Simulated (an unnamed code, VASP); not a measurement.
# Sn2Ir: VASP beside the unnamed code

Wanted: the spread between two codes on one cell, functional and k mesh. The cell is taken from a series of VASP runs on this material, whose earlier steps may have relaxed, scaled or displaced it; both programs get it as it stands.

Program: the unnamed code. Level of theory: plane waves, with VASP 6.6.1 beside it; relaxation of cell and atoms at r2SCAN with rVV10. Results are calculated unless marked as measured.

## Step 1: Starting point

It takes space group Fm-3m (No. 225, cubic). The conventional cell has a = 6.356 Å, b = 6.356 Å, c = 6.356 Å, α = 90.00°, β = 90.00°, γ = 90.00°. Ir has 8 Sn at 2.75 Å nearest. Sn has 4 Ir at 2.75 Å nearest. Farther neighbours are not listed.

Coordinates:

```cif
data_structure
_symmetry_space_group_name_H-M 'P 1'
_symmetry_Int_Tables_number 1
_cell_length_a 4.4940
_cell_length_b 4.4940
_cell_length_c 4.4940
_cell_angle_alpha 60.000
_cell_angle_beta 60.000
_cell_angle_gamma 60.000
_cell_volume 64.18
loop_
_atom_site_label
_atom_site_type_symbol
_atom_site_fract_x
_atom_site_fract_y
_atom_site_fract_z
_atom_site_occupancy
Ir1 Ir 0.00000 0.00000 0.00000 1
Sn2 Sn 0.75000 0.75000 0.75000 1
Sn3 Sn 0.25000 0.25000 0.25000 1
```

## Step 2: unnamed code: relaxation of cell and atoms, r2SCAN with rVV10

The unnamed code runs on its default PAW (the set named soft_2) files.

The relaxed volume is the usual yardstick between codes: its relative difference is about their pressure difference at one cell divided by the bulk modulus.

The input, input.yaml:

```yaml
crystal:
  lattice:
    - [0.0, 3.1777653907, 3.1777653907]
    - [3.1777653907, 0.0, 3.1777653907]
    - [3.1777653907, 3.1777653907, 0.0]
  atoms:
    - { symbol: Ir, position: [0.0, 0.0, 0.0] }
    - { symbol: Sn, position: [0.75, 0.75, 0.75] }
    - { symbol: Sn, position: [0.25, 0.25, 0.25] }
hamiltonian:
  xc: r2scan
  pseudopotentials: { kind: paw }
  dispersion: rvv10
kpoints:
  mp_grid: { grid: [10, 10, 10] }
scf:
  occupations: { method: methfessel_paxton, width: 0.15 }
relax:
  f_tol: 0.01
  max_steps: 60
  cell: { stress_tol: 0.05 }
output:
  forces: true
  stress: true
```

Launch:

```
> dft run input.yaml --threads 4 --pin off --max-ram 9216MiB --backend cpu --events-out ev --progress --plain --runs-dir out
```

Numbers of over 12 decimals in the logs are rounded to 6 here.

The log of the run:

```text
Engine: dft, aarch64-unknown-linux-gnu
Pseudopotentials: kind: paw
Pseudopotential: Ir, paw, valence charge 17, recommended cutoff 500 eV (meta_gga), Ir.paw
Pseudopotential: Sn, paw, valence charge 14, recommended cutoff 500 eV (meta_gga), Sn.paw
Functional definition: r2SCAN+rVV10
  parameter k0 = 0.174
  parameter k1 = 0.065
  parameter a1 = 4.9479
  exchange = r2scan_x(k0 = k0, k1 = k1, a1 = a1)
  correlation = r2scan_c + rvv10(11.95, 0.0093)
Crystal: 3 atoms, lattice volume = 64.179 Å³
Basis set: ecut = 500 eV, 1639 PW (Γ), exchange–correlation on 160×160×160 points (64 copies of the dense FFT grid, shifted against one another)
Bands: 27, of which v1, the nominal top of the filled ones, is band 23 counted from 1 (22 counted from 0)
Symmetry: 48 space group operations
Space group: Fm-3m (ITA 225), of the structure as read, at distance tolerance 4.0e-5 Å
k-points: 47 of 1000
Non-local potential: Ir, projectors of the file, l = 0: 3, l = 1: 2, l = 2: 2, l = 3: 1
Non-local potential: Sn, projectors of the file, l = 0: 2, l = 1: 2, l = 2: 2, l = 3: 2
PAW form: soft (Blöchl's): semilocal exchange-correlation on the pseudo side does not see the compensation charge
rVV10 density: all electrons in the spheres
PAW frozen core: Ir, regenerated for the run's functional (the file was generated under x = pbe(κ = 0.804, μ = 0.219515), c = pbe(β = 0.066725))
PAW frozen core: Sn, regenerated for the run's functional (the file was generated under x = pbe(κ = 0.804, μ = 0.219515), c = pbe(β = 0.066725))
PAW one-centre angular grid: Ir, 590 points (default); XC on 160 Gauss nodes
PAW one-centre angular grid: Sn, 590 points (default); XC on 249 of its mesh's 2787 points in the sphere
Initial density: superposition of atomic densities (neutral atoms: chi_scale 0, normalization atom), corrected by the library's trained network
Initial wavefunctions: pseudopotential atomic-orbital guess
Functional: x = r2scan, c = r2scan + rvv10(b = 11.95, C = 0.0093); τ floored in thin density (d = 2e-4 eV/Å³)
SCF iter   1: F=—  HF=-24020.157661 eV  |F-HF|=—  |Δ(HF+E_count)|=         —  Δρ=1.07e-2  dr2=1.09e-1  dr2_τ=6.41e-2  ethr=1.77e-3  ⟨swp⟩=5.5  Hψ=5229  notcnv=0
preconditioner: auto → LDOS  [metal: Δε(μ)=0.018 eV  Ē_g=17.716 eV  σ=0.150 eV  W_gap=0.10  n_scr=14 (ndim 8)  ℏωp=28.2 eV  f_vac=0.037  D(μ)=1.64/eV (n_scr^D=14)  β→1.0]
SCF iter   2: F=—  HF=-24020.173058 eV  |F-HF|=—  |Δ(HF+E_count)|=   1.54e-2  S|Δr|=    0.00e0  Δρ=4.84e-3  dr2=1.64e-2  dr2_τ=1.16e-2  ethr=2.43e-4  ⟨swp⟩=2.0  Hψ=2143  notcnv=0  defer=10
SCF iter   3: F=—  HF=-24020.170957 eV  |F-HF|=—  |Δ(HF+E_count)|=   2.10e-3  S|Δr|=    0.00e0  Δρ=1.08e-3  dr2=9.22e-4  dr2_τ=1.76e-4  ethr=3.65e-5  ⟨swp⟩=2.0  Hψ=2258  notcnv=0  defer=10
SCF iter   4: F=—  HF=-24020.170831 eV  |F-HF|=—  |Δ(HF+E_count)|=   1.26e-4  S|Δr|=    0.00e0  Δρ=1.62e-4  dr2=2.37e-5  dr2_τ=6.67e-7  ethr=2.05e-6  ⟨swp⟩=2.2  Hψ=1735  notcnv=0  defer=10
SCF iter   5: F=—  HF=-24020.170827 eV  |F-HF|=—  |Δ(HF+E_count)|=   3.51e-6  S|Δr|=    0.00e0  Δρ=2.93e-5  dr2=3.29e-7  dr2_τ=5.43e-8  ethr=5.28e-8  ⟨swp⟩=2.0  Hψ=1630  notcnv=0  defer=8
SCF iter   6: F=-24020.170827 eV  HF=-24020.170827 eV  |F-HF|=2.47e-8  |Δ(HF+E_count)|=   7.30e-8  S|Δr|=    0.00e0  Δρ=6.77e-6  dr2=1.35e-8  dr2_τ=2.47e-9  ethr=2.22e-10  ⟨swp⟩=5.0  Hψ=4618  notcnv=0
SCF 1 converged in 6 iterations: F = -24020.170827 eV  dr2 = 1.35e-8
  greatest PAW one-centre occupation: 1.002 electrons in one spin orbital (limit 2), on the Ir atom at site 0 (counted from 0), in its partial waves of l = 1
relax step   1: F+E_penalty+E_count = -24020.17082734 eV  Δ(F+E_penalty+E_count) = +0.000e0 eV  max|allowed force component| = 1.234e-17 eV/Å  Δτ_max = 0.0000 Å  P = -0.684 GPa  Ω = 64.179 Å³  (6 SCF iters, dr2 threshold 1.00e-7 eV, accepted)
[...]
relax step   2: F+E_penalty+E_count = -24020.16876432 eV  Δ(F+E_penalty+E_count) = +2.063e-3 eV  max|allowed force component| = 5.551e-17 eV/Å  Δτ_max = 0.0000 Å  P = +1.436 GPa  Ω = 63.170 Å³  energy of the carried Pulay correction = +2.152e-4 eV  (5 SCF iters, dr2 threshold 3.00e-7 eV, rejected (line search))
[...]
relax step   3: F+E_penalty+E_count = -24020.17161424 eV  Δ(F+E_penalty+E_count) = -7.869e-4 eV  max|allowed force component| = 1.079e-16 eV/Å  Δτ_max = 0.0000 Å  P = -0.012 GPa  Ω = 63.850 Å³  energy of the carried Pulay correction = +6.978e-5 eV  (8 SCF iters, accepted)
[...]
relax step   4: F+E_penalty+E_count = -24020.17154935 eV  Δ(F+E_penalty+E_count) = +6.489e-5 eV  max|allowed force component| = 8.943e-17 eV/Å  Δτ_max = 0.0000 Å  P = -0.013 GPa  Ω = 63.850 Å³  stress off target by 1.25e-2 GPa  SCF on the basis re-selected at this cell (its energy is not comparable with the rows above)  (4 SCF iters)
basis re-selected at this cell: Δ(F+E_penalty+E_count) = +6.489e-5 eV, ΔP = -0.001 GPa vs the last step (what re-selecting the basis moved, of the pressure what is left beyond the Pulay correction that the steps carried, after the strain that the cell walked since its last selection, with what the two solves' SCF thresholds leave and, on support functions, any second-order correction that the steps lacked; it is no m [...]
SCF converged after 4 iterations
Stability not checked: this state was not tested for a lower state beside it, because cold or Methfessel-Paxton smearing, or corrected tetrahedra, fill the levels in a way that the test cannot read (fill_not_monotonic; see scf.lower_state_search)
Free energy (F): -24020.171549 eV
Harris-Foulkes:  -24020.171549 eV  (|F-HF|=1.82e-11)
Internal energy: -24020.169162 eV  (E = F + TS)
E sigma→0 (E₀):  -24020.170953 eV
Entropy (-TS):   -0.002387 eV (-0.796 meV/atom)
Fermi energy:    14.609014 eV
--- Per-component energies (eV) ---
  E_band       = -340.494859
  E_kinetic    = 1001.778536
  E_local      = -3266.399189  (includes V_loc(G=0)·N_el)
  E_nonlocal   = 10.811115
  E_hartree    = 1700.555799
  E_xc         = -997.824177
  E_vxc        = -542.598898  (∫ρ·V_xc dr)
  E_paw        = -17576.016892  (= ΣΔE_a)
  E_vpaw       = -979.493806  (= ΣTr[D̂ρ^β])
  E_aug_tail   = -0.000027  (compensation charges beyond the density's cutoff)
  E_vtau       = 34.295791  (kinetic-family band-sum trace: ∫τ·v_τ [+ j·A + Jᵃ·Aᵃ] dr)
  E_ewald      = -4894.228073
  E_core_change = 1.153746  (= ΣΔE_core)
  E_smearing   = -0.002387  (= −TS)
  E_closure    = 0.000000  (closes the sum)
  Σ components = -24020.171549   (vs F -24020.171549, Δ=0.00e0)
--- Forces (eV/Å), atoms counted from 1 ---
  atom   1  Ir     0.00000000    -0.00000000     0.00000000
  atom   2  Sn     0.00000000     0.00000000     0.00000000
  atom   3  Sn    -0.00000000    -0.00000000    -0.00000000
  max |Σ_I F_I| component: 3.70e-17 eV/Å
--- Stress (GPa, compression-positive) ---
       -0.012545       0.000000       0.000000
        0.000000      -0.012545      -0.000000
        0.000000      -0.000000      -0.012545
  P = ⅓ Tr σ = -0.0125 GPa (-0.125 kbar)
--- Relaxed structure (3 steps of the walk, 2 accepted, 1 SCFs on fresh bases) ---
  F+E_penalty+E_count = -24020.17154935 eV   max|allowed force component| = 8.943e-17 eV/Å   (the final SCF, on the basis selected at the relaxed cell)
  cell:  # Å, volume = 63.8504 Å³
    - [0, 3.172327, 3.172327]
    - [3.172327, 0, 3.172327]
    - [3.172327, 3.172327, 0]
  atoms:
    - { symbol: Ir, position: [0, 0, 0] }
    - { symbol: Sn, position: [0.750000, 0.750000, 0.750000] }
    - { symbol: Sn, position: [0.250000, 0.250000, 0.250000] }
```

The job ended after 26 s (4 threads of Arm Neoverse N1, shared host; peak memory 0.73 GiB; 1.7 min of CPU time).

(Part 1 of 2 ends here.)

[Lines on the potential files, build, host, timing and source positions are cut from VASP's logs without a mark.]

[Logs are printed without paths, hosts, clocks, repeated set-up lines and the standing remarks that a program may print on its own settings, such as how far it seeks lower states.]

[Hosts, paths, dates, database ids (printed as entryN), source tags and the programs' standing remarks are cut or masked in the printed files.]
